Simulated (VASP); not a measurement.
# CuS (F-43m) in VASP: single point with PBEsol

Aim: the single point of CuS with PBEsol.

Everything below comes from runs of VASP 6.6.1. Logs are shortened: lines on timing, memory, paths and dates and some standing lists are left out, and cuts for length are marked.

**1. The structure**

The structure is cubic, space group F-43m (No. 216). The conventional cell has a = 5.160 Å, b = 5.160 Å, c = 5.160 Å, α = 90.00°, β = 90.00°, γ = 90.00°. Cu (site symmetry -43m) has 4 S at 2.23 Å as nearest neighbours. S (site symmetry -43m) has 4 Cu at 2.23 Å as nearest neighbours.

Measurements of this composition are mostly on another form, of space group No. 194.

**2. Single point, PBEsol**

INCAR reads:

```
PREC = Accurate
ENCUT = 520
EDIFF = 1E-7
ISMEAR = 0
SIGMA = 0.05
LREAL = False
LASPH = True
NELM = 60
ALGO = Normal
ISIF = 2
LWAVE = False
LCHARG = False
GGA = PS
NBANDS = 16
```

KPOINTS reads:

```
regular mesh
0
Gamma
  10 10 10
```

POSCAR reads:

```
CuS
1.0
    0.0000000000      2.5800301133      2.5800301133
    2.5800301133      0.0000000000      2.5800301133
    2.5800301133      2.5800301133      0.0000000000
Cu S
1 1
Direct
    0.2500000000      0.2500000000      0.2500000000
    0.0000000000      0.0000000000      0.0000000000
```

Potentials or basis: VASP PAW PBE potentials, release 64 (Cu, S).

The run is started by

```console
cat potpaw_PBE.64/Cu/POTCAR potpaw_PBE.64/S/POTCAR > POTCAR
mpirun -np 1 vasp_std > vasp.out
```

OUTCAR:

```text
PREC = Accurate
   ENCUT = 520
   EDIFF = 1E-7
   ISMEAR = 0
   LREAL = False
   LASPH = True
   NELM = 60
   ISIF = 2
   GGA = PS

 ion  position               nearest neighbor table
   1  0.250  0.250  0.250-   2 2.23   2 2.23   2 2.23   2 2.23
   2  0.000  0.000  0.000-   1 2.23   1 2.23   1 2.23   1 2.23

  LATTYP: Found a face centered cubic cell.
 ALAT       =     5.1600602266

  Lattice vectors:

 A1 = (   0.0000000000,   2.5800301133,   2.5800301133)
 A2 = (   2.5800301133,   0.0000000000,   2.5800301133)
 A3 = (   2.5800301133,   2.5800301133,   0.0000000000)

Analysis of symmetry for initial positions (statically):
=====================================================================
 Subroutine PRICEL returns:
 Original cell was already a primitive cell.

 Routine SETGRP: Setting up the symmetry group for a
 face centered cubic supercell.

 Subroutine GETGRP returns: Found 24 space group operations
 (whereof 24 operations were pure point group operations)
 out of a pool of 48 trial point group operations.

The static configuration has the point symmetry T_d .

Analysis of symmetry for dynamics (positions and initial velocities):
=====================================================================
 Subroutine PRICEL returns:
 Original cell was already a primitive cell.

 Routine SETGRP: Setting up the symmetry group for a
 face centered cubic supercell.

 Subroutine GETGRP returns: Found 24 space group operations
 (whereof 24 operations were pure point group operations)
 out of a pool of 48 trial point group operations.

The dynamic configuration has the point symmetry T_d .

 Subroutine INISYM returns: Found 24 space group operations
 (whereof 24 operations are pure point group operations),
 and found     1 'primitive' translations

----------------------------------------------------------------------------------------

                                     Primitive cell

  volume of cell :      34.3482

  direct lattice vectors                    reciprocal lattice vectors
     0.000000000  2.580030113  2.580030113    -0.193796188  0.193796188  0.193796188
     2.580030113  0.000000000  2.580030113     0.193796188 -0.193796188  0.193796188
     2.580030113  2.580030113  0.000000000     0.193796188  0.193796188 -0.193796188

  length of vectors
     3.648713578  3.648713578  3.648713578     0.335664843  0.335664843  0.335664843

  position of ions in fractional coordinates (direct lattice)
     0.250000000  0.250000000  0.250000000
     0.000000000  0.000000000  0.000000000

  ion indices of the primitive-cell ions
   primitive index   ion index
                 1           1
                 2           2

----------------------------------------------------------------------------------------

 KPOINTS: regular mesh

Automatic generation of k-mesh.
 Grid dimensions read from file:
 generate k-points for:   10   10   10

 Generating k-lattice:

  Cartesian coordinates                     Fractional coordinates (reciprocal lattice)
    -0.019379619  0.019379619  0.019379619     0.100000000  0.000000000  0.000000000
     0.019379619 -0.019379619  0.019379619     0.000000000  0.100000000  0.000000000
     0.019379619  0.019379619 -0.019379619     0.000000000  0.000000000  0.100000000

  Length of vectors
     0.033566484  0.033566484  0.033566484

  Shift w.r.t. Gamma in fractional coordinates (k-lattice)
     0.000000000  0.000000000  0.000000000

 Subroutine IBZKPT returns following result:
 ===========================================

 Found     47 irreducible k-points:

 Following reciprocal coordinates:
            Coordinates               Weight
  0.000000  0.000000  0.000000      1.000000
  0.100000  0.000000  0.000000      8.000000
  0.200000  0.000000  0.000000      8.000000
  0.300000  0.000000  0.000000      8.000000
  0.400000  0.000000  0.000000      8.000000
  0.500000  0.000000  0.000000      4.000000
[... 16 lines left out ...]
  0.300000  0.300000  0.000000      6.000000
  0.400000  0.300000  0.000000     24.000000
 [... further k-points ...]
   k-points           NKPTS =     47   k-points in BZ     NKDIM =     47   number of bands    NBANDS=     16
   number of dos      NEDOS =    301   number of ions     NIONS =      2
   total plane-waves  NPLWV =  21952
   dimension x,y,z NGX =    28 NGY =   28 NGZ =   28
   dimension x,y,z NGXF=    56 NGYF=   56 NGZF=   56
   ions per type =               1   1
   NGX,Y,Z   is equivalent  to a cutoff of  12.76, 12.76, 12.76 a.u.
   NGXF,Y,Z  is equivalent  to a cutoff of  25.52, 25.52, 25.52 a.u.
 SYSTEM =  unknown system
   PREC   = accura    normal or accurate (medium, high low for compatibility)
   ISTART =      0    job   : 0-new  1-cont  2-samecut
   ICHARG =      2    charge: 1-file 2-atom 10-const
   ISPIN  =      1    spin polarized calculation?
   LNONCOLLINEAR =      F non collinear calculations
   LSORBIT =      F    spin-orbit coupling
   LASPH  =      T    aspherical Exc in radial PAW
   ENCUT  =  520.0 eV  38.22 Ry    6.18 a.u.   6.78  6.78  6.78*2*pi/ulx,y,z
   NELM   =     60;   NELMIN=  2; NELMDL= -5     # of ELM steps
   EDIFF  = 0.1E-06   stopping-criterion for ELM
   LREAL  =      F    real-space projection
   EDIFFG = 0.1E-05   stopping-criterion for IOM
   NSW    =      0    number of steps for IOM
   IBRION =     -1    ionic relax: 0-MD 1-quasi-New 2-CG
   NFREE  =      0    steps in history (QN), initial steepest desc. (CG)
   ISIF   =      2    stress and relaxation
   ISYM   =      2    0-nonsym 1-usesym 2-fastsym
   POTIM  = 0.5000    time-step for ionic-motion
   TEBEG  =    0.0;   TEEND  =   0.0 temperature during run
   PSTRESS=    0.0 pullay stress
   NELECT =      17.0000    total number of electrons
   NUPDOWN=      -1.0000    fix difference up-down
   EMIN   =  10.00;   EMAX   =-10.00  energy-range for DOS
   EFERMI =   0.00;   METHOD = LEGACY
   ISMEAR =     0;   SIGMA  =   0.05  broadening in eV -4-tet -1-fermi 0-gaus
   EFERMI_NEDOS =   21; number of points for ismear=-14 and -15
   IALGO  =     38    algorithm
   IMIX   =      4    mixing-type and parameters
     AMIX     =   0.40;   BMIX     =  1.00
     AMIX_MAG =   1.60;   BMIX_MAG =  1.00
  volume/ion in A,a.u.               =      17.17       115.90
  Fermi-wavevector in a.u.,A,eV,Ry     =   1.294960  2.447120 22.815902  1.676921
  Thomas-Fermi vector in A             =   2.426510
   LORBIT       =      0    0 simple, 1 ext, 2 COOP (PROOUT), +10 PAW based schemes
   GGA     = PS    functional components
   LHFCALC =     F    Hartree Fock is set to
   AEXX    =    0.0000 exact exchange contribution
   IVDW    =     0    specifies the selected vdW correction
   LEPSILON=     F    determine dielectric tensor
   LRPA    =     F    only Hartree local field effects (RPA)
 non-spin polarized calculation
 Gauss-broadening in eV      SIGMA  =   0.05
  energy-cutoff  :      520.00
  volume of cell :       34.35
 maximum number of plane-waves:       941
   NGX = 13   NGY = 13   NGZ = 13

 number of electron      16.9999987 magnetization

 Free energy of the ion-electron system (eV)
  ---------------------------------------------------
  ext. energy  EPLUGINS =         0.00000000
  ---------------------------------------------------
  free energy    TOTEN  =        -9.11402831 eV

  energy without entropy =       -9.11265382  energy(sigma->0) =       -9.11334106

 E-fermi :   4.4741     XC(G=0): -10.5012

 val. band max:        4.4585250123   @ k =   0.5000   0.1000   0.0000
 cond. band min:       4.5003104230   @ k =   0.4000   0.1000   0.0000
 fundamental gap:      0.0417854107
 Fermi energy:         4.4741136774

 k-point     1 :       0.0000    0.0000    0.0000
  band No.  band energies     occupation
      1      -9.3985      2.00000
      2       0.2201      2.00000
      3       0.2201      2.00000
      4       0.2201      2.00000
      5       1.8399      2.00000
      6       1.8399      2.00000
[... 8 lines left out ...]
     15      17.1636      0.00000
     16      18.3964      0.00000

 k-point     2 :       0.1000    0.0000    0.0000
  band No.  band energies     occupation
      1      -9.3085      2.00000
      2       0.1132      2.00000
      3       0.2437      2.00000
      4       0.2437      2.00000
      5       1.8339      2.00000
      6       1.8339      2.00000
[... 8 lines left out ...]
     15      16.6712      0.00000
     16      18.7661      0.00000

 k-point     3 :       0.2000    0.0000    0.0000
  band No.  band energies     occupation
      1      -9.0584      2.00000
      2      -0.1832      2.00000
      3       0.3025      2.00000
      4       0.3025      2.00000
      5       1.8279      2.00000
      6       1.8279      2.00000
[... 8 lines left out ...]
     15      16.2090      0.00000
     16      18.2023      0.00000

 k-point     4 :       0.3000    0.0000    0.0000
  band No.  band energies     occupation
      1      -8.7137      2.00000
      2      -0.6014      2.00000
      3       0.3674      2.00000
      4       0.3674      2.00000
      5       1.8456      2.00000
      6       1.8456      2.00000
[... 8 lines left out ...]
     15      16.6344      0.00000
     16      17.6571      0.00000
[... 324 lines left out ...]
 k-point    22 :      -0.2000    0.2000    0.0000
  band No.  band energies     occupation
      1      -8.5974      2.00000
      2      -0.5101      2.00000
      3       0.2363      2.00000
      4       0.4224      2.00000
      5       1.7610      2.00000
      6       1.9105      2.00000
[... 8 lines left out ...]
     15      18.5874      0.00000
     16      20.3610      0.00000

 k-point    23 :       0.3000    0.3000    0.0000
  band No.  band energies     occupation
      1      -8.4844      2.00000
      2      -0.7201      2.00000
      3       0.5134      2.00000
      4       0.5134      2.00000
      5       1.6401      2.00000
      6       1.9695      2.00000
[... 8 lines left out ...]
     15      17.9920      0.00000
     16      22.7735      0.00000

 k-point    24 :       0.4000    0.3000    0.0000
  band No.  band energies     occupation
      1      -8.2342      2.00000
      2      -0.8925      2.00000
      3       0.5455      2.00000
      4       0.5998      2.00000
      5       1.6716      2.00000
      6       1.9881      2.00000
[... 8 lines left out ...]
     15      18.5625      0.00000
     16      22.0457      0.00000

 [... further k-points ...]
[... 5 lines left out ...]
  --------------------------------------------------------------------------------------
  -------------------------------------------------------------------------------------
  Total       -0.3601823     -0.3601823     -0.3601823     -0.0000000      0.0000000     -0.0000000
  in kB      -16.8007478    -16.8007478    -16.8007478     -0.0000000      0.0000000     -0.0000000
  external PRESSURE =     -16.8007478 kB  Pullay stress =       0.0000000 kB

 VOLUME and BASIS-vectors are now :
 -----------------------------------------------------------------------------
  energy-cutoff  :      520.00
  volume of cell :       34.35
      direct lattice vectors                 reciprocal lattice vectors
     0.000000000  2.580030113  2.580030113    -0.193796188  0.193796188  0.193796188
     2.580030113  0.000000000  2.580030113     0.193796188 -0.193796188  0.193796188
     2.580030113  2.580030113  0.000000000     0.193796188  0.193796188 -0.193796188

 POSITION                                       TOTAL-FORCE (eV/Angst)
 -----------------------------------------------------------------------------------
      1.29002      1.29002      1.29002         0.000000      0.000000      0.000000
      0.00000      0.00000      0.00000        -0.000000     -0.000000     -0.000000
 -----------------------------------------------------------------------------------
    total drift:                               -0.000001     -0.000001     -0.000000

  FREE ENERGIE OF THE ION-ELECTRON SYSTEM (eV)
  ---------------------------------------------------
  free  energy   TOTEN  =        -9.1140283061 eV

  energy  without entropy=       -9.1126538234  energy(sigma->0) =       -9.11334106
```

Run time: 90 s. Hardware: 1 thread of AMD EPYC 7R13, shared host; peak memory 0.14 GiB.

What came out:

```yaml
Free_energy: -9.1140 eV
Pressure: -1.7 GPa
Band_gap_on_the_k_mesh: none (metal or under the smearing width)
```

Levels at points of the mesh, in eV from the Fermi level:
```
           k point  band 7  band 8  band 9  band 10  band 11  band 12
(0.00, 0.00, 0.00)    1.31    1.31    1.31     3.47     7.26     7.26
(0.50, 0.00, 0.00)   -2.42    0.16    0.16     4.62     7.78     7.78
(0.50, 0.50, 0.00)   -2.21   -1.51   -1.51     4.09     5.23    12.48
```

Caveat: the PAW data sets were made with another functional, which shifts forces and pressure a little; the run has no spin polarisation.
